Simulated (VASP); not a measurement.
# Sr16SeO15 (a cell with a defect) in VASP: single point with PBE

Aim: the single point of Sr16SeO15 (a cell with a defect) with PBE.

All numbers are computed with VASP 6.6.1; they aren't measurements. Logs are shortened: lines on timing, memory, paths and dates and some standing lists are left out, and cuts for length are marked.

## 1. The cell of the first run

The cell holds a defect, 32 atoms: a = 8.998 Å, b = 8.998 Å, c = 8.998 Å, α = 109.47°, β = 109.47°, γ = 109.47°.

## 2. Single point, PBE, collinear spin

File INCAR:

```
SYSTEM = Sr16SeO15
PREC = Accurate
ENCUT = 520
EDIFF = 1E-6
ISMEAR = 0
SIGMA = 0.01
LREAL = Auto
LASPH = .True.
NELM = 150
ALGO = Normal
ISIF = 2
LWAVE = .False.
LCHARG = .False.
ISPIN = 2
MAGMOM = 0.143 0.143 0 0 0 0 0 0 0.143 0 0.143 0.143 0 0 0.143 0 0.143 0 0 0 0 0 0 0 0 0 0 0 0 0 0 0
LORBIT = 11
GGA = PE
NBANDS = 154
NELECT = 255.0
```

File KPOINTS:

```
Automatic mesh
0
Gamma
  2 2 2
  0.5 0.5 0.5
```

File POSCAR:

```
Sr16SeO15
1.0
    5.1949040410     -5.1949040410     -5.1949040410
   -5.1949040410      5.1949040410     -5.1949040410
    5.1949040410      5.1949040410      5.1949040410
Sr Se O
16 1 15
Direct
    0.7295981571      0.2500000000      0.4795981571
    0.7295981571     -0.0204018429      0.7500000000
    0.5000000000      0.5000000000      0.5000000000
    0.7500000000      0.7500000000      0.0000000000
    0.5000000000      0.2500000000      0.7500000000
    0.7500000000      0.5000000000      0.2500000000
    0.5000000000      0.0000000000      0.0000000000
    0.2500000000      0.7500000000      0.5000000000
    0.2704018429      0.5204018429      0.7500000000
    0.5000000000      0.7500000000      0.2500000000
    0.0000000000     -0.0204018429      0.4795981571
    0.2704018429      0.2500000000      0.0204018429
    0.2500000000      0.0000000000      0.2500000000
    0.0000000000      0.7500000000      0.7500000000
    0.0000000000      0.5204018429      0.0204018429
    0.0000000000      0.2500000000      0.2500000000
    0.0000000000      0.2500000000      0.7500000000
    0.0000000000     -0.0029284705      0.0029284705
    0.7470715295      0.5029284705      0.7500000000
    0.0000000000      0.7500000000      0.2500000000
    0.7470715295      0.2500000000      0.0029284705
    0.0000000000      0.5029284705      0.4970715295
    0.7470715295     -0.0029284705      0.2441430590
    0.5000000000      0.7500000000      0.7500000000
    0.5058569410      0.5029284705      0.0029284705
    0.7470715295      0.7441430590      0.4970715295
    0.2529284705     -0.0029284705      0.7500000000
    0.5000000000      0.2500000000      0.2500000000
    0.4941430590     -0.0029284705      0.4970715295
    0.2529284705      0.7558569410      0.0029284705
    0.2529284705      0.5029284705      0.2558569410
    0.2529284705      0.2500000000      0.4970715295
```

Potentials or basis: VASP PAW PBE potentials, release 64 (Sr_sv, Se, O).

Run with:

```
> cat potpaw_PBE.64/Sr_sv/POTCAR potpaw_PBE.64/Se/POTCAR potpaw_PBE.64/O/POTCAR > POTCAR
> mpirun -np 1 vasp_std > vasp.out
```

OUTCAR:

```text
SYSTEM = Sr16SeO15
   PREC = Accurate
   ENCUT = 520
   EDIFF = 1E-6
   ISMEAR = 0
   LREAL = Auto
   LASPH = .True.
   NELM = 150
   ISIF = 2
   ISPIN = 2
   LORBIT = 11
   GGA = PE
   NELECT = 255.0

 ion  position               nearest neighbor table
   1  0.730  0.250  0.480-  28 2.39  23 2.63  29 2.63  22 2.63  19 2.63  17 2.81   6 3.53   3 3.53
                             7 3.53  13 3.53   5 3.68  14 3.68  16 3.68  10 3.68   9 3.97  11 3.97
   2  0.730  0.980  0.750-  24 2.39  26 2.63  29 2.63  21 2.63  18 2.63  17 2.81   4 3.53   7 3.53
                             3 3.53   8 3.53   5 3.68  14 3.68  16 3.68  10 3.68  12 3.97  15 3.97
   3  0.500  0.500  0.500-  19 2.57  32 2.57  26 2.57  31 2.57  24 2.60  28 2.60   9 3.53   2 3.53
                             1 3.53  12 3.53   6 3.67   8 3.67   4 3.67  10 3.67   5 3.67  14 3.67
   4  0.750  0.750  0.000-  18 2.57  19 2.57  25 2.57  23 2.57  24 2.60  20 2.60   2 3.53   9 3.53
                            11 3.53  15 3.53  10 3.67   7 3.67  13 3.67  14 3.67   6 3.67  16 3.67
   5  0.500  0.250  0.750-  19 2.60  21 2.60  27 2.60  32 2.60  29 2.60  25 2.60   6 3.67   7 3.67
                             3 3.67   4 3.67  13 3.67   8 3.67  12 3.68  15 3.68   1 3.68   2 3.68
   6  0.750  0.500  0.250-  21 2.57  22 2.57  25 2.57  26 2.57  20 2.60  28 2.60   1 3.53  15 3.53
                            12 3.53  11 3.53  10 3.67   3 3.67   4 3.67  14 3.67   8 3.67  16 3.67
   7  0.500  0.000  0.000-  21 2.57  27 2.57  30 2.57  23 2.57  28 2.60  24 2.60   2 3.53   1 3.53
                             9 3.53  12 3.53   6 3.67   4 3.67  10 3.67   5 3.67  13 3.67  16 3.67
   8  0.250  0.750  0.500-  22 2.57  27 2.57  29 2.57  31 2.57  24 2.60  20 2.60   9 3.53   2 3.53
                            11 3.53  15 3.53   3 3.67  10 3.67   5 3.67  13 3.67  14 3.67   7 3.67
   9  0.270  0.520  0.750-  24 2.39  25 2.63  30 2.63  22 2.63  32 2.63  17 2.81   3 3.53   8 3.53
[... 17 lines left out ...]
  19  0.747  0.503  0.750-   3 2.57   4 2.57   5 2.60  14 2.60   1 2.63  15 2.63
  20  0.000  0.750  0.250-  11 2.39  15 2.39   8 2.60   4 2.60  13 2.60   6 2.60
  21  0.747  0.250  0.003-   6 2.57   7 2.57   5 2.60  16 2.60  15 2.63   2 2.63
  22  0.000  0.503  0.497-   6 2.57   8 2.57  14 2.60  16 2.60   1 2.63   9 2.63
[... 8 lines left out ...]
  31  0.253  0.503  0.256-   3 2.57   8 2.57  10 2.60  16 2.60  15 2.63  12 2.63
  32  0.253  0.250  0.497-   3 2.57  13 2.57   5 2.60  16 2.60   9 2.63  11 2.63

  LATTYP: Found a body centered cubic cell.
 ALAT       =    10.3898080820

  Lattice vectors:

 A1 = (   5.1949040410,  -5.1949040410,  -5.1949040410)
 A2 = (  -5.1949040410,   5.1949040410,  -5.1949040410)
 A3 = (   5.1949040410,   5.1949040410,   5.1949040410)

Analysis of symmetry for initial positions (statically):
=====================================================================
 Subroutine PRICEL returns:
 Original cell was already a primitive cell.

 Routine SETGRP: Setting up the symmetry group for a
 body centered cubic supercell.

 Subroutine GETGRP returns: Found 48 space group operations
 (whereof  4 operations were pure point group operations)
 out of a pool of 48 trial point group operations.

The static configuration has the point symmetry C_2v.
 The point group associated with its full space group is O_h .

Analysis of symmetry for dynamics (positions and initial velocities):
=====================================================================
 Subroutine PRICEL returns:
 Original cell was already a primitive cell.

 Routine SETGRP: Setting up the symmetry group for a
 body centered cubic supercell.

 Subroutine GETGRP returns: Found 48 space group operations
 (whereof  4 operations were pure point group operations)
 out of a pool of 48 trial point group operations.

The dynamic configuration has the point symmetry C_2v.
 The point group associated with its full space group is O_h .

Analysis of structural, dynamic, and magnetic symmetry:
=====================================================================
 Subroutine PRICEL returns:
 Original cell was already a primitive cell.

 Routine SETGRP: Setting up the symmetry group for a
 body centered cubic supercell.

 Subroutine GETGRP returns: Found 48 space group operations
 (whereof  4 operations were pure point group operations)
 out of a pool of 48 trial point group operations.

The overall configuration has the point symmetry C_2v.
 The point group associated with its full space group is O_h .

 Subroutine INISYM returns: Found 48 space group operations
 (whereof  4 operations are pure point group operations),
 and found     1 'primitive' translations

----------------------------------------------------------------------------------------

                                     Primitive cell

[... 123 lines left out ...]
   LSORBIT =      F    spin-orbit coupling
   LASPH  =      T    aspherical Exc in radial PAW
   ENCUT  =  520.0 eV  38.22 Ry    6.18 a.u.  16.73 16.73 16.73*2*pi/ulx,y,z
   NELM   =    150;   NELMIN=  2; NELMDL= -5     # of ELM steps
   EDIFF  = 0.1E-05   stopping-criterion for ELM
   LREAL  =      T    real-space projection
   EDIFFG = 0.1E-04   stopping-criterion for IOM
   NSW    =      0    number of steps for IOM
   IBRION =     -1    ionic relax: 0-MD 1-quasi-New 2-CG
   NFREE  =      0    steps in history (QN), initial steepest desc. (CG)
   ISIF   =      2    stress and relaxation
   ISYM   =      2    0-nonsym 1-usesym 2-fastsym
   POTIM  = 0.5000    time-step for ionic-motion
   TEBEG  =    0.0;   TEEND  =   0.0 temperature during run
   PSTRESS=    0.0 pullay stress
   NELECT =     255.0000    total number of electrons
   NUPDOWN=      -1.0000    fix difference up-down
   EMIN   =  10.00;   EMAX   =-10.00  energy-range for DOS
   EFERMI =   0.00;   METHOD = LEGACY
   ISMEAR =     0;   SIGMA  =   0.01  broadening in eV -4-tet -1-fermi 0-gaus
   EFERMI_NEDOS =   21; number of points for ismear=-14 and -15
   IALGO  =     38    algorithm
   IMIX   =      4    mixing-type and parameters
     AMIX     =   0.40;   BMIX     =  1.00
     AMIX_MAG =   1.60;   BMIX_MAG =  1.00
  volume/ion in A,a.u.               =      17.52       118.26
  Fermi-wavevector in a.u.,A,eV,Ry     =   1.258898  2.378973 21.562857  1.584825
  Thomas-Fermi vector in A             =   2.392485
   LORBIT       =     11    0 simple, 1 ext, 2 COOP (PROOUT), +10 PAW based schemes
   GGA     = PE    functional components
   LHFCALC =     F    Hartree Fock is set to
   AEXX    =    0.0000 exact exchange contribution
   IVDW    =     0    specifies the selected vdW correction
   LEPSILON=     F    determine dielectric tensor
   LRPA    =     F    only Hartree local field effects (RPA)
 spin polarized calculation
 Gauss-broadening in eV      SIGMA  =   0.01
  energy-cutoff  :      520.00
  volume of cell :      560.78
 maximum number of plane-waves:     15140
 NGX is ok and might be reduce to    70
   NGX = 33   NGY = 33   NGZ = 33

 number of electron     255.0000002 magnetization       0.9999781

 Free energy of the ion-electron system (eV)
  ---------------------------------------------------
  ext. energy  EPLUGINS =         0.00000000
  ---------------------------------------------------
  free energy    TOTEN  =      -189.51769624 eV

  energy without entropy =     -189.51383969  energy(sigma->0) =     -189.51576796

 E-fermi :   1.8029     XC(G=0):  -9.9482

 val. band max:        1.6922110967   @ k =  -0.2500   0.2500   0.2500
 cond. band min:       1.8059575209   @ k =  -0.2500   0.2500   0.2500
 fundamental gap:      0.1137464242
 Fermi energy:         1.8029120782

 spin component 1

 k-point     1 :       0.2500    0.2500    0.2500
  band No.  band energies     occupation
      1     -30.6806      1.00000
      2     -30.6806      1.00000
      3     -30.6806      1.00000
      4     -30.6131      1.00000
      5     -30.6131      1.00000
      6     -30.6131      1.00000
[... 273 lines left out ...]
    138       7.6270      0.00000
    139       7.6742      0.00000
 Fermi energy:         1.8029120782

 spin component 2

 k-point     1 :       0.2500    0.2500    0.2500
  band No.  band energies     occupation
      1     -30.6800      1.00000
      2     -30.6800      1.00000
      3     -30.6800      1.00000
      4     -30.6130      1.00000
      5     -30.6130      1.00000
      6     -30.6130      1.00000
[... 273 lines left out ...]
    138       7.6307      0.00000
    139       7.6936      0.00000
 [bands above 139 left out]

------------------------ aborting loop because EDIFF is reached ----------------------------------------

  FORCE on cell =-STRESS in cart. coord.  units (eV):
  Direction    XX          YY          ZZ          XY          YZ          ZX
  --------------------------------------------------------------------------------------
  -------------------------------------------------------------------------------------
  Total       11.1238378     11.1238378     11.1238378      0.0000000     -0.0000000      0.0000000
  in kB       31.7813726     31.7813726     31.7813726      0.0000000     -0.0000000      0.0000000
  external PRESSURE =      31.7813726 kB  Pullay stress =       0.0000000 kB

 VOLUME and BASIS-vectors are now :
 -----------------------------------------------------------------------------
  energy-cutoff  :      520.00
  volume of cell :      560.78
      direct lattice vectors                 reciprocal lattice vectors
     5.194904041 -5.194904041 -5.194904041     0.096248169  0.000000000 -0.096248169
    -5.194904041  5.194904041 -5.194904041     0.000000000  0.096248169 -0.096248169
     5.194904041  5.194904041  5.194904041     0.096248169  0.096248169  0.000000000

 POSITION                                       TOTAL-FORCE (eV/Angst)
 -----------------------------------------------------------------------------------
      4.98293      0.00000     -2.59745         0.036386     -0.000000     -0.000000
      2.59745      5.19490     -4.98293         0.000000     -0.000000     -0.036386
      2.59745      2.59745     -2.59745         0.000000     -0.000000     -0.000000
      0.00000      0.00000     -7.79236         0.000000     -0.000000     -0.000000
      5.19490      2.59745      0.00000         0.000000     -0.000000     -0.000000
      2.59745      0.00000     -5.19490         0.000000     -0.000000     -0.000000
[... 24 lines left out ...]
      0.03043      2.62788     -2.59745        -0.008485     -0.008485     -0.000000
      2.59745      2.56703     -0.03043         0.000000      0.008485      0.008485
 -----------------------------------------------------------------------------------
    total drift:                               -0.000000     -0.000000     -0.000000

  FREE ENERGIE OF THE ION-ELECTRON SYSTEM (eV)
  ---------------------------------------------------
  free  energy   TOTEN  =      -189.5176962434 eV

  energy  without entropy=     -189.5138396854  energy(sigma->0) =     -189.51576796

 total charge

# of ion       s       p       d       tot
------------------------------------------
    1        2.019   5.815   0.271   8.104
    2        2.019   5.815   0.271   8.104
    3        2.016   5.811   0.253   8.080
    4        2.016   5.811   0.253   8.080
    5        2.014   5.807   0.237   8.057
    6        2.016   5.811   0.253   8.080
[... 24 lines left out ...]
   31        1.553   3.398   0.000   4.951
   32        1.553   3.398   0.000   4.951
--------------------------------------------------
tot         57.024 146.658   4.100 207.782

 magnetization (x)

# of ion       s       p       d       tot
------------------------------------------
    1       -0.000   0.004  -0.002   0.001
    2       -0.000   0.004  -0.002   0.001
    3       -0.000   0.001  -0.001  -0.000
    4       -0.000   0.001  -0.001  -0.000
    5       -0.000  -0.000  -0.001  -0.002
    6       -0.000   0.001  -0.001  -0.000
[... 24 lines left out ...]
   31        0.001   0.040   0.000   0.041
   32        0.001   0.040   0.000   0.041
--------------------------------------------------
tot          0.007   0.786  -0.023   0.771
```

It took 10 min on 1 thread of AMD EPYC 9R45 (Zen 5), shared host; peak memory 1.1 GiB.

Results:

- Free energy: -189.5177 eV
- Largest force: 0.036 eV/Å
- Net moment: 1.00 μB per cell
- Site moments: Sr +0.00, -0.00 (each value once); Se +0.17; O +0.04 μB
- Valence electrons inside the program's atomic spheres: Sr 8.10, 8.08, 8.06 (each value once); Se 4.05; O 4.95, 5.00 (each value once)

Forces in eV/Å, atoms in the order of the input:
```
Sr   0.036  0.000  0.000
Sr   0.000  0.000 -0.036
Sr   0.000  0.000  0.000
Sr   0.000  0.000  0.000
Sr   0.000  0.000  0.000
Sr   0.000  0.000  0.000
Sr   0.000  0.000  0.000
Sr   0.000  0.000  0.000
Sr   0.000  0.000  0.036
Sr   0.000  0.000  0.000
Sr   0.000  0.036  0.000
Sr  -0.036  0.000  0.000
Sr   0.000  0.000  0.000
Sr   0.000  0.000  0.000
Sr   0.000 -0.036  0.000
Sr   0.000  0.000  0.000
Se   0.000  0.000  0.000
O   -0.008  0.000 -0.008
O    0.008 -0.008  0.000
O    0.000  0.000  0.000
O    0.000 -0.008 -0.008
O    0.008  0.000  0.008
O    0.008  0.008  0.000
O    0.000  0.000  0.000
O   -0.008  0.000  0.008
O    0.000  0.008 -0.008
O   -0.008  0.008  0.000
O    0.000  0.000  0.000
O    0.008  0.000 -0.008
O    0.000 -0.008  0.008
O   -0.008 -0.008  0.000
O    0.000  0.008  0.008
```

Caveat: the k points lie up to 0.43 Å⁻¹ apart; the cell carries a net charge on a neutralising background, which shifts energy and pressure; the cell is charged against a uniform background, so pressure and absolute levels hang on convention.
